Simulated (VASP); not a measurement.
# CoSi2: molecular dynamics

How do the atoms of CoSi2 move at these temperatures? The start is a cell from a database of measured crystal structures.

Method: PBE with D3(BJ), spin-polarised from a ferromagnetic start (one magnetic atom a cell); plane waves and PAW (Co, Si), in the first sound run; inputs show where later runs differ, in VASP 6.6.1.

The database entry behind the starting cell differs from later determinations by our own check (0.1 to 0.3 % short, probably kX units), so it need not match the best structure at ambient conditions.

## (1) Set-up

Symmetry: Fm-3m, No. 225, cubic system. Conventional cell: a = 5.356 Å, b = 5.356 Å, c = 5.356 Å, α = 90.00°, β = 90.00°, γ = 90.00°. Nearest to Co lie 8 Si at 2.32 Å. Si has 4 Co at 2.32 Å nearest. Farther neighbours are not listed.

As a file:

```cif
data_structure
_symmetry_space_group_name_H-M 'P 1'
_symmetry_Int_Tables_number 1
_cell_length_a 3.7873
_cell_length_b 3.7873
_cell_length_c 3.7873
_cell_angle_alpha 60.000
_cell_angle_beta 60.000
_cell_angle_gamma 60.000
_cell_volume 38.41
loop_
_atom_site_label
_atom_site_type_symbol
_atom_site_fract_x
_atom_site_fract_y
_atom_site_fract_z
_atom_site_occupancy
Co1 Co 0.00000 0.00000 0.00000 1
Si2 Si 0.75000 0.75000 0.75000 1
Si3 Si 0.25000 0.25000 0.25000 1
```

## (2) Relax the host

The later steps need the crystal at this functional's own lattice; a raised cutoff keeps the stress reliable while the cell changes.

The input, INCAR:

```
SYSTEM = CoSi2
PREC = Accurate
ENCUT = 350
EDIFF = 1E-06
NELM = 120
ISMEAR = 0
SIGMA = 0.1
LREAL = .FALSE.
ALGO = Normal
GGA = PE
IVDW = 12
NBANDS = 18
ISPIN = 2
MAGMOM = 2 0 0
LASPH = .TRUE.
LMAXMIX = 4
LORBIT = 11
LWAVE = .FALSE.
LCHARG = .FALSE.
KPAR = 4
IBRION = 2
NSW = 40
ISIF = 3
EDIFFG = -0.02
POTIM = 0.4
```

The input, POSCAR:

```
CoSi2
1.0
    0.0000000000      2.6780000000      2.6780000000
    2.6780000000      0.0000000000      2.6780000000
    2.6780000000      2.6780000000      0.0000000000
Co Si
1 2
Direct
    0.0000000000      0.0000000000      0.0000000000
    0.7500000000      0.7500000000      0.7500000000
    0.2500000000      0.2500000000      0.2500000000
```

The input, KPOINTS:

```
Automatic mesh
0
Gamma
6 6 6
0 0 0
```

The projector-augmented-wave data sets are Co and Si (PBE family, release 64).

The run is started by

```console
$ mpirun -np 4 vasp_std
```

Output:

```text
[banner, memory and clock lines left out]
running    4 mpi-ranks, on    1 nodes
 distrk:  each k-point on    1 cores,    4 groups
 distr:  one band on    1 cores,    1 groups

 POSCAR found type information on POSCAR CoSi
 POSCAR found :  2 types and       3 ions
 LDA part: xc-table for (Slater+PW92), standard interpolation
 POSCAR, INCAR and KPOINTS ok, starting setup
 FFT: planning ... GRIDC
 FFT: planning ... GRID_SOFT
 FFT: planning ... GRID
 WAVECAR not read
 entering main loop
       N       E                     dE             d eps       ncg     rms          rms(c)
DAV:   1     0.471769396782E+02    0.47177E+02   -0.52339E+03  1184   0.653E+02
DAV:   2    -0.176590239242E+02   -0.64836E+02   -0.57333E+02  1216   0.157E+02
DAV:   3    -0.203284240150E+02   -0.26694E+01   -0.26061E+01  1428   0.351E+01
DAV:   4    -0.203717757247E+02   -0.43352E-01   -0.43291E-01  1362   0.433E+00
DAV:   5    -0.203729548204E+02   -0.11791E-02   -0.11790E-02  1424   0.725E-01    0.160E+01
DAV:   6    -0.249199929470E+02   -0.45470E+01   -0.19546E+01  1218   0.925E+01    0.192E+01
DAV:   7    -0.193072252474E+02    0.56128E+01   -0.97652E+00  1396   0.726E+01    0.333E+00
DAV:   8    -0.193218982373E+02   -0.14673E-01   -0.69008E-01  1436   0.528E+00    0.207E+00
DAV:   9    -0.192890543152E+02    0.32844E-01   -0.75263E-02  1372   0.445E+00    0.793E-01
DAV:  10    -0.192895148340E+02   -0.46052E-03   -0.34352E-03  1516   0.523E-01    0.326E-01
DAV:  11    -0.192894675221E+02    0.47312E-04   -0.84362E-04  1412   0.375E-01    0.111E-01
DAV:  12    -0.192895944521E+02   -0.12693E-03   -0.25904E-04  1342   0.170E-01    0.537E-02
DAV:  13    -0.192895952221E+02   -0.76997E-06   -0.24251E-05  1406   0.514E-02    0.146E-02
DAV:  14    -0.192895956633E+02   -0.44117E-06   -0.18310E-06  1218   0.108E-02
   1 F= -.20615981E+02 E0= -.20611625E+02  d E =-.206160E+02  mag=    -0.0008
 curvature:   0.00 expect dE= 0.000E+00 dE for cont linesearch  0.000E+00
 trial: gam= 0.00000 g(F)=  0.569E-45 g(S)=  0.707E-01 ort = 0.000E+00 (trialstep = 0.100E+01)
 search vector abs. value=  0.707E-01
 bond charge predicted
       N       E                     dE             d eps       ncg     rms          rms(c)
DAV:   1    -0.197750292318E+02   -0.48543E+00   -0.43072E+00  1228   0.336E+01    0.715E+00
DAV:   2    -0.212408850953E+02   -0.14659E+01   -0.76890E+00  1270   0.579E+01    0.110E+01
DAV:   3    -0.192313524177E+02    0.20095E+01   -0.37222E+00  1340   0.450E+01    0.113E+00
DAV:   4    -0.192342486552E+02   -0.28962E-02   -0.16055E-01  1192   0.186E+00    0.785E-01
DAV:   5    -0.192267199975E+02    0.75287E-02   -0.87895E-03  1654   0.161E+00    0.214E-01
DAV:   6    -0.192265495632E+02    0.17043E-03   -0.99584E-04  1310   0.257E-01    0.717E-02
DAV:   7    -0.192265498903E+02   -0.32714E-06   -0.40934E-05  1752   0.764E-02    0.280E-02
DAV:   8    -0.192265497040E+02    0.18633E-06   -0.39693E-06  1254   0.112E-02
   2 F= -.20626947E+02 E0= -.20622916E+02  d E =-.109660E-01  mag=     0.0000
 trial-energy change:   -0.010966  1 .order   -0.009148   -0.070725    0.052428
 step:   0.5956(harm=  0.5743)  dis= 0.00000  next Energy=   -20.637428 (dE=-0.214E-01)
 bond charge predicted
       N       E                     dE             d eps       ncg     rms          rms(c)
DAV:   1    -0.193573233929E+02   -0.13077E+00   -0.71745E-01  1228   0.139E+01    0.277E+00
DAV:   2    -0.196083405802E+02   -0.25102E+00   -0.14326E+00  1348   0.243E+01    0.483E+00
DAV:   3    -0.192707519285E+02    0.33759E+00   -0.65543E-01  1276   0.165E+01    0.570E-01
DAV:   4    -0.192680498139E+02    0.27021E-02   -0.10841E-02  1208   0.864E-01    0.199E-01
DAV:   5    -0.192676265085E+02    0.42331E-03   -0.54106E-04  1698   0.364E-01    0.535E-02
DAV:   6    -0.192676173030E+02    0.92055E-05   -0.62822E-05  1354   0.564E-02    0.102E-02
DAV:   7    -0.192676175073E+02   -0.20433E-06   -0.22048E-06  1052   0.118E-02
   3 F= -.20637494E+02 E0= -.20633349E+02  d E =-.215124E-01  mag=     0.0001
 curvature:  -0.29 expect dE=-0.137E-05 dE for cont linesearch -0.137E-05
 trial: gam=-0.00816 g(F)=  0.762E-45 g(S)=  0.478E-05 ort = 0.582E-03 (trialstep = 0.919E+00)
 search vector abs. value=  0.424E-09
 reached required accuracy - stopping structural energy minimisation
```

Elapsed: 7.6 s, on 4 MPI ranks of Intel Xeon 6975P-C (Granite Rapids), shared host; peak memory 0.57 GiB.

The logs omit lines about the potential files and the build; timing stands in the text.

OUTCAR, selected parts (step 2):

```text
ion  position               nearest neighbor table
   1  0.000  0.000  0.000-   2 2.32   3 2.32   2 2.32   2 2.32   3 2.32   2 2.32   3 2.32   3 2.32

  LATTYP: Found a face centered cubic cell.
 ALAT       =     5.3560000000

 Subroutine GETGRP returns: Found 48 space group operations
 (whereof 48 operations were pure point group operations)

The static configuration has the point symmetry O_h .

 Found     16 irreducible k-points:

   k-points           NKPTS =     16   k-points in BZ     NKDIM =     16   number of bands    NBANDS=     18

   dimension x,y,z NGX =    24 NGY =   24 NGZ =   24
   dimension x,y,z NGXF=    48 NGYF=   48 NGZF=   48

   ENCUT  =  350.0 eV  25.72 Ry    5.07 a.u.   5.78  5.78  5.78*2*pi/ulx,y,z

   NELECT =      17.0000    total number of electrons

 k-points in reciprocal lattice and weights: Automatic mesh
   0.00000000  0.00000000  0.00000000       0.005
   0.16666667  0.00000000  0.00000000       0.037
   0.33333333  0.00000000  0.00000000       0.037
   0.50000000  0.00000000  0.00000000       0.019
   0.16666667  0.16666667  0.00000000       0.028
   0.33333333  0.16666667  0.00000000       0.111
   0.50000000  0.16666667  0.00000000       0.111
  -0.33333333  0.16666667  0.00000000       0.111
  -0.16666667  0.16666667  0.00000000       0.056
[...]
-0.33333333  0.33333333  0.16666667       0.111
  -0.33333333  0.50000000  0.16666667       0.056

 Edisp (eV)   -1.40040

 average (electrostatic) potential at core
       1 -77.8773       2 -78.9737       3 -78.9737

 E-fermi :  10.6603

 spin component 1
 k-point     1 :       0.0000    0.0000    0.0000
  band No.  band energies     occupation
    ...
      2       6.3053      1.00000
      3       6.3053      1.00000
      4       6.3053      1.00000
      5       8.5168      1.00000
      6       8.5168      1.00000
      7      11.5908      0.00000
      8      13.9802      0.00000
      9      13.9802      0.00000
     10      13.9802      0.00000
     11      14.0622      0.00000
    ...

 k-point     2 :       0.1667    0.0000    0.0000
  band No.  band energies     occupation
    ...
      2       5.3688      1.00000
      3       6.4497      1.00000
      4       6.4497      1.00000
      5       8.4118      1.00000
      6       8.4118      1.00000
      7      10.7169      0.21164
      8      12.5116      0.00000
      9      12.5116      0.00000
     10      12.5514      0.00000
     11      14.9806      0.00000
    ...

 k-point     3 :       0.3333    0.0000    0.0000
  band No.  band energies     occupation
    ...
      3       6.7137      1.00000
      4       6.7137      1.00000
      5       8.4466      1.00000
      6       8.4466      1.00000
      7       8.8638      1.00000
      8      10.9877      0.00000
      9      10.9877      0.00000
     10      13.2897      0.00000
     11      14.2389      0.00000
     12      14.2389      0.00000
    ...

 k-point     4 :       0.5000    0.0000    0.0000
  band No.  band energies     occupation
    ...
      5       8.2815      1.00000
      6       8.8170      1.00000
      7       8.8170      1.00000
      8      10.0306      1.00000
      9      10.0306      1.00000
     10      13.3187      0.00000
     11      14.0310      0.00000
     12      14.0310      0.00000
     13      15.1458      0.00000
     14      21.0374      0.00000
    ...

 k-point     5 :       0.1667    0.1667    0.0000
  band No.  band energies     occupation
    ...
      2       5.5214      1.00000
      3       6.3417      1.00000
      4       6.3417      1.00000
      5       7.9360      1.00000
      6       8.6613      1.00000
      7      11.2663      0.00000
      8      11.2663      0.00000
      9      11.9234      0.00000
     10      11.9424      0.00000
     11      14.2277      0.00000
    ...

 k-point     6 :       0.3333    0.1667    0.0000
  band No.  band energies     occupation
    ...
      4       6.5110      1.00000
      5       7.3896      1.00000
      6       8.7844      1.00000
      7       9.1082      1.00000
      8      10.1953      1.00000
      9      10.8170      0.01338
     10      12.6005      0.00000
     11      14.8699      0.00000
     12      15.9558      0.00000
     13      16.0924      0.00000
    ...

 Edisp (eV)   -1.36988

  Total      -0.01113    -0.01113    -0.01113     0.00000     0.00000    -0.00000
  in kB      -0.47916    -0.47916    -0.47916     0.00000     0.00000    -0.00000
  external pressure =       -0.48 kB  Pullay stress =        0.00 kB

  energy-cutoff  :      350.00
  volume of cell :       37.23
      direct lattice vectors                 reciprocal lattice vectors
     0.000000000  2.650222068  2.650222068    -0.188663435  0.188663435  0.188663435
     2.650222068  0.000000000  2.650222068     0.188663435 -0.188663435  0.188663435
     2.650222068  2.650222068  0.000000000     0.188663435  0.188663435 -0.188663435

 POSITION                                       TOTAL-FORCE (eV/Angst)
 -----------------------------------------------------------------------------------
      0.00000      0.00000      0.00000        -0.000000      0.000000     -0.000000
      3.97533      3.97533      3.97533        -0.000000     -0.000000     -0.000000
      1.32511      1.32511      1.32511         0.000000      0.000000      0.000000
 -----------------------------------------------------------------------------------
    total drift:                               -0.000000      0.000000      0.000000

  FREE ENERGIE OF THE ION-ELECTRON SYSTEM (eV)
  ---------------------------------------------------
  free  energy   TOTEN  =       -20.6374936496 eV

  energy  without entropy=      -20.6292045996  energy(sigma->0) =      -20.63334912

 reached required accuracy - stopping structural energy minimisation

 total charge
# of ion       s       p       d       tot
------------------------------------------
    1        0.556   0.758   7.620   8.934
    2        0.717   0.895   0.000   1.612
    3        0.717   0.895   0.000   1.612
--------------------------------------------------
tot          1.989   2.548   7.620  12.157

 magnetization (x)
# of ion       s       p       d       tot
------------------------------------------
    1        0.000   0.000   0.000   0.000
    2       -0.000  -0.000   0.000  -0.000
    3       -0.000  -0.000   0.000  -0.000
--------------------------------------------------
tot         -0.000   0.000   0.000   0.000

[... 5 further parts left out ...]
```

The moments of the start collapse, so the state is non-magnetic; other starts or orders were not tried. The k-mesh is coarse for a metal. Dispersion corrections of this kind ignore metallic screening and tend to overbind metals. The run keeps the 48 symmetry operations of its start, so it cannot find a distortion of lower symmetry.

The steps of the relaxation:

```tsv
step	energy less that of the first step (eV)	largest force (eV/Å)	pressure (GPa)	volume (Å³)
1	0.0000	0.0000	-5.65	38.41
2	-0.0110	0.0000	4.41	36.44
3	-0.0215	0.0000	-0.05	37.23
```

```tsv
conventional cell, symmetrised	before	after	change
a (Å)	5.356	5.300	-1.0 %
b (Å)	5.356	5.300	-1.0 %
c (Å)	5.356	5.300	-1.0 %
volume (Å³/atom)	12.80	12.41	-3.1 %
```

The relaxed structure:

```cif
data_structure
_symmetry_space_group_name_H-M 'P 1'
_symmetry_Int_Tables_number 1
_cell_length_a 3.7480
_cell_length_b 3.7480
_cell_length_c 3.7480
_cell_angle_alpha 60.000
_cell_angle_beta 60.000
_cell_angle_gamma 60.000
_cell_volume 37.23
loop_
_atom_site_label
_atom_site_type_symbol
_atom_site_fract_x
_atom_site_fract_y
_atom_site_fract_z
_atom_site_occupancy
Co1 Co 0.00000 0.00000 0.00000 1
Si2 Si 0.75000 0.75000 0.75000 1
Si3 Si 0.25000 0.25000 0.25000 1
```

Numbers from this step:

```yaml
electronic_cycles: 29
electrons: 17
free_energy_toten: -20.64 eV
energy_at_zero_smearing: -20.63 eV
fermi_energy: 10.66 eV
labelled_metallic_from_the_levels_on_this_mesh: yes
```

The spin moment in the PAW sphere vanishes on all atoms.

The run ended after 3 ionic steps, 0.022 eV below its first step, once forces and stress met EDIFFG = -0.02.

[end of part 1 of 3]

[Lines on the potential files, build, host, timing and source positions are cut from VASP's logs without a mark.]

[Logs are printed without paths, hosts, clocks, repeated set-up lines and the standing remarks that a program may print on its own settings, such as how far it seeks lower states.]

[Hosts, paths, dates, database ids (printed as entryN), source tags and the programs' standing remarks are cut or masked in the printed files.]

[Runs that stopped without an error message from VASP are left out.]
